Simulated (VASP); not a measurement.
Input of a VASP 6.6.1 run:

File INCAR:

```
PREC = Accurate
ENCUT = 520
EDIFF = 1E-6
ISMEAR = 0
SIGMA = 0.05
LREAL = False
LASPH = True
NELM = 100
ALGO = Fast
ISIF = 2
LWAVE = False
LCHARG = False
GGA = PE
```

KPOINTS

```
regular mesh
0
Gamma
  6 6 6
```

The input POSCAR:

```
Mg2Ti
1.0
    2.6470241620      1.5282601125      5.1379930041
   -2.6470241620      1.5282601125      5.1379930041
    0.0000000000     -3.0565202250      5.1379930041
Ti Mg
2 4
Direct
    0.1675770000      0.1675770000      0.1675770000
    0.8324230000      0.8324230000      0.8324230000
    0.6685160000      0.3314840000      0.0000000000
    0.5000000000      0.5000000000      0.5000000000
    0.0000000000      0.6685160000      0.3314840000
    0.3314840000      0.0000000000      0.6685160000
```

Potentials or basis: VASP PAW PBE potentials, release 54 (Ti_sv, Mg).

Command:

```console
$ cat potpaw_PBE.54/Ti_sv/POTCAR potpaw_PBE.54/Mg/POTCAR > POTCAR
$ mpirun -np 1 vasp_std > vasp.out
```

Q: What does it give for the pressure?

A: -1.3 GPa.

Q: Estimate the band gap on the k mesh.

A: None (metal or under the smearing width).

Forces in eV/Å, atoms in the order of the input:
```
Ti   0.000  0.000 -0.341
Ti   0.000  0.000  0.341
Mg   0.009  0.000  0.000
Mg   0.000  0.000  0.000
Mg  -0.004  0.008  0.000
Mg  -0.004 -0.008  0.000
```

Time and hardware: the PBE single point behind this (6 atoms in its input) took 3.3 min of wall time on one MPI rank of Intel Xeon 6975P-C (Granite Rapids). The host was shared with other jobs, which can slow a run.
